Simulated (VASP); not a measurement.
# KNaCl2 (R-3m) in VASP: single point with PBEsol

Aim: the single point of KNaCl2 with PBEsol.

Everything below comes from runs of VASP 6.6.1. Logs are shortened: lines on timing, memory, paths and dates and some standing lists are left out, and cuts for length are marked.

### 1 Starting point

The structure is trigonal, space group R-3m (No. 166). Conventional cell: a = 4.169 Å, b = 4.169 Å, c = 20.715 Å, α = 90.00°, β = 90.00°, γ = 120.00°. Around K (site symmetry -3m) lie 6 Cl at 3.07 Å. Na (site symmetry -3m) has 6 Cl at 2.86 Å as nearest neighbours. Cl (site symmetry 3m) has 3 Na at 2.86 Å and 3 K at 3.07 Å as nearest neighbours.

The cell comes from a database or a generator and needn't be the stable form of this composition.

### 2 Single point, PBEsol

Input file INCAR:

```
SYSTEM = KNaCl2
PREC = Accurate
ENCUT = 520
EDIFF = 1E-6
ISMEAR = -1
SIGMA = 0.35
LREAL = .False.
LASPH = .True.
NELM = 60
ALGO = Normal
ISIF = 2
LWAVE = .False.
LCHARG = .True.
GGA = PS
LELF = .True.
LVHAR = .True.
NBANDS = 23
```

Input file KPOINTS:

```
Automatic mesh
0
Gamma
  6 6 6
  0 0 0
```

Input file POSCAR:

```
KNaCl2
1.0
    2.0847390435      1.2036246480      6.9048485492
   -2.0847390435      1.2036246480      6.9048485492
    0.0000000000     -2.4072492959      6.9048485492
K Na Cl
1 1 2
Direct
    0.5000000000      0.5000000000      0.5000000000
    0.0000000000      0.0000000000      0.0000000000
    0.7412724837      0.7412724837      0.7412724837
    0.2587275163      0.2587275163      0.2587275163
```

Potentials or basis: VASP PAW PBE potentials, release 64 (K_sv, Na_pv, Cl).

Run with:

```sh
$ cat potpaw_PBE.64/K_sv/POTCAR potpaw_PBE.64/Na_pv/POTCAR potpaw_PBE.64/Cl/POTCAR > POTCAR
$ mpirun -np 1 vasp_std > vasp.out
```

OUTCAR:

```text
SYSTEM = KNaCl2
   PREC = Accurate
   ENCUT = 520
   EDIFF = 1E-6
   ISMEAR = -1
   LREAL = .False.
   LASPH = .True.
   NELM = 60
   ISIF = 2
   GGA = PS

 ion  position               nearest neighbor table
   1  0.500  0.500  0.500-   4 3.07   4 3.07   3 3.07   3 3.07   4 3.07   3 3.07
   2  0.000  0.000  0.000-
   3  0.741  0.741  0.741-   1 3.07   1 3.07   1 3.07
   4  0.259  0.259  0.259-   1 3.07   1 3.07   1 3.07

  LATTYP: Found a trigonal (rhomboedric) cell.
 ALAT       =     7.3124402671
 COS(alpha) =     0.8374418557

  Lattice vectors:

 A1 = (   2.0847390435,   1.2036246480,   6.9048485492)
 A2 = (  -2.0847390435,   1.2036246480,   6.9048485492)
 A3 = (   0.0000000000,  -2.4072492959,   6.9048485492)

Analysis of symmetry for initial positions (statically):
=====================================================================
 Subroutine PRICEL returns:
 Original cell was already a primitive cell.

 Routine SETGRP: Setting up the symmetry group for a
 trigonal (rhombohedral) supercell.

 Subroutine GETGRP returns: Found 12 space group operations
 (whereof 12 operations were pure point group operations)
 out of a pool of 12 trial point group operations.

The static configuration has the point symmetry D_3d.

Analysis of symmetry for dynamics (positions and initial velocities):
=====================================================================
 Subroutine PRICEL returns:
 Original cell was already a primitive cell.

 Routine SETGRP: Setting up the symmetry group for a
 trigonal (rhombohedral) supercell.

 Subroutine GETGRP returns: Found 12 space group operations
 (whereof 12 operations were pure point group operations)
 out of a pool of 12 trial point group operations.

The dynamic configuration has the point symmetry D_3d.

 Subroutine INISYM returns: Found 12 space group operations
 (whereof 12 operations are pure point group operations),
 and found     1 'primitive' translations

----------------------------------------------------------------------------------------

                                     Primitive cell

  volume of cell :     103.9557

[... 86 lines left out ...]
   ISPIN  =      1    spin polarized calculation?
   LNONCOLLINEAR =      F non collinear calculations
   LSORBIT =      F    spin-orbit coupling
   LASPH  =      T    aspherical Exc in radial PAW
   ENCUT  =  520.0 eV  38.22 Ry    6.18 a.u.  13.60 13.60 13.60*2*pi/ulx,y,z
   NELM   =     60;   NELMIN=  2; NELMDL= -5     # of ELM steps
   EDIFF  = 0.1E-05   stopping-criterion for ELM
   LREAL  =      F    real-space projection
   EDIFFG = 0.1E-04   stopping-criterion for IOM
   NSW    =      0    number of steps for IOM
   IBRION =     -1    ionic relax: 0-MD 1-quasi-New 2-CG
   NFREE  =      0    steps in history (QN), initial steepest desc. (CG)
   ISIF   =      2    stress and relaxation
   ISYM   =      2    0-nonsym 1-usesym 2-fastsym
   POTIM  = 0.5000    time-step for ionic-motion
   TEBEG  =    0.0;   TEEND  =   0.0 temperature during run
   PSTRESS=    0.0 pullay stress
   NELECT =      30.0000    total number of electrons
   NUPDOWN=      -1.0000    fix difference up-down
   EMIN   =  10.00;   EMAX   =-10.00  energy-range for DOS
   EFERMI =   0.00;   METHOD = LEGACY
   ISMEAR =    -1;   SIGMA  =   0.35  broadening in eV -4-tet -1-fermi 0-gaus
   EFERMI_NEDOS =   21; number of points for ismear=-14 and -15
   IALGO  =     38    algorithm
   IMIX   =      4    mixing-type and parameters
     AMIX     =   0.40;   BMIX     =  1.00
     AMIX_MAG =   1.60;   BMIX_MAG =  1.00
  volume/ion in A,a.u.               =      25.99       175.38
  Fermi-wavevector in a.u.,A,eV,Ry     =   1.081847  2.044394 15.924163  1.170393
  Thomas-Fermi vector in A             =   2.217874
   LORBIT       =      0    0 simple, 1 ext, 2 COOP (PROOUT), +10 PAW based schemes
   GGA     = PS    functional components
   LHFCALC =     F    Hartree Fock is set to
   AEXX    =    0.0000 exact exchange contribution
   IVDW    =     0    specifies the selected vdW correction
   LEPSILON=     F    determine dielectric tensor
   LRPA    =     F    only Hartree local field effects (RPA)
 non-spin polarized calculation
  energy-cutoff  :      520.00
  volume of cell :      103.96
 maximum number of plane-waves:      2821
   NGX = 27   NGY = 27   NGZ = 27

 number of electron      30.0000003 magnetization

 Free energy of the ion-electron system (eV)
  ---------------------------------------------------
  ext. energy  EPLUGINS =         0.00000000
  ---------------------------------------------------
  free energy    TOTEN  =       -13.95711538 eV

  energy without entropy =      -13.95492371  energy(sigma->0) =      -13.95601954

 E-fermi :   1.9491     XC(G=0):  -8.1256

 val. band max:       -1.2545553271   @ k =   0.0000   0.0000   0.0000
 cond. band min:       3.7256489856   @ k =   0.0000   0.0000   0.0000
 fundamental gap:      4.9802043127
 Fermi energy:         1.9490917642

 k-point     1 :       0.0000    0.0000    0.0000
  band No.  band energies     occupation
      1     -28.3059      2.00000
      2     -21.9395      2.00000
      3     -21.9131      2.00000
      4     -21.9131      2.00000
      5     -13.6526      2.00000
      6     -13.6333      2.00000
[... 613 lines left out ...]
     22       9.3761      0.00000
     23       9.8209      0.00000

 [... further k-points ...]

------------------------ aborting loop because EDIFF is reached ----------------------------------------

  FORCE on cell =-STRESS in cart. coord.  units (eV):
  Direction    XX          YY          ZZ          XY          YZ          ZX
  --------------------------------------------------------------------------------------
  -------------------------------------------------------------------------------------
  Total        0.0216984      0.0216984      0.0025928      0.0000000      0.0000000      0.0000000
  in kB        0.3344177      0.3344177      0.0399609      0.0000000      0.0000000      0.0000000
  external PRESSURE =       0.2362655 kB  Pullay stress =       0.0000000 kB

 VOLUME and BASIS-vectors are now :
 -----------------------------------------------------------------------------
  energy-cutoff  :      520.00
  volume of cell :      103.96
      direct lattice vectors                 reciprocal lattice vectors
     2.084739043  1.203624648  6.904848549     0.239838171  0.138470633  0.048275256
    -2.084739043  1.203624648  6.904848549    -0.239838171  0.138470633  0.048275256
     0.000000000 -2.407249296  6.904848549     0.000000000 -0.276941266  0.048275256

 POSITION                                       TOTAL-FORCE (eV/Angst)
 -----------------------------------------------------------------------------------
      0.00000      0.00000     10.35727         0.000000     -0.000000      0.000000
      0.00000      0.00000      0.00000        -0.000000      0.000000      0.000000
      0.00000      0.00000     15.35512        -0.000000     -0.000000     -0.011698
      0.00000      0.00000      5.35942        -0.000000      0.000000      0.011698
 -----------------------------------------------------------------------------------
    total drift:                               -0.000000      0.000000     -0.000000

  FREE ENERGIE OF THE ION-ELECTRON SYSTEM (eV)
  ---------------------------------------------------
  free  energy   TOTEN  =       -13.9571153776 eV

  energy  without entropy=      -13.9549237086  energy(sigma->0) =      -13.95601954
```

Wall time 6.2 min (1 thread of Intel Xeon 8259CL, shared host); peak memory 0.43 GiB.

What came out:

```yaml
Free_energy: -13.9571 eV
Pressure: 0.0 GPa
Largest_force: 0.012 eV/Å
Band_gap_on_the_k_mesh: 4.98 eV, direct
```

Forces on the atoms (eV/Å):
```
K    0.000  0.000  0.000
Na   0.000  0.000  0.000
Cl   0.000  0.000 -0.012
Cl   0.000  0.000  0.012
```

Caveat: the PAW data sets were made with another functional, which shifts forces and pressure a little.
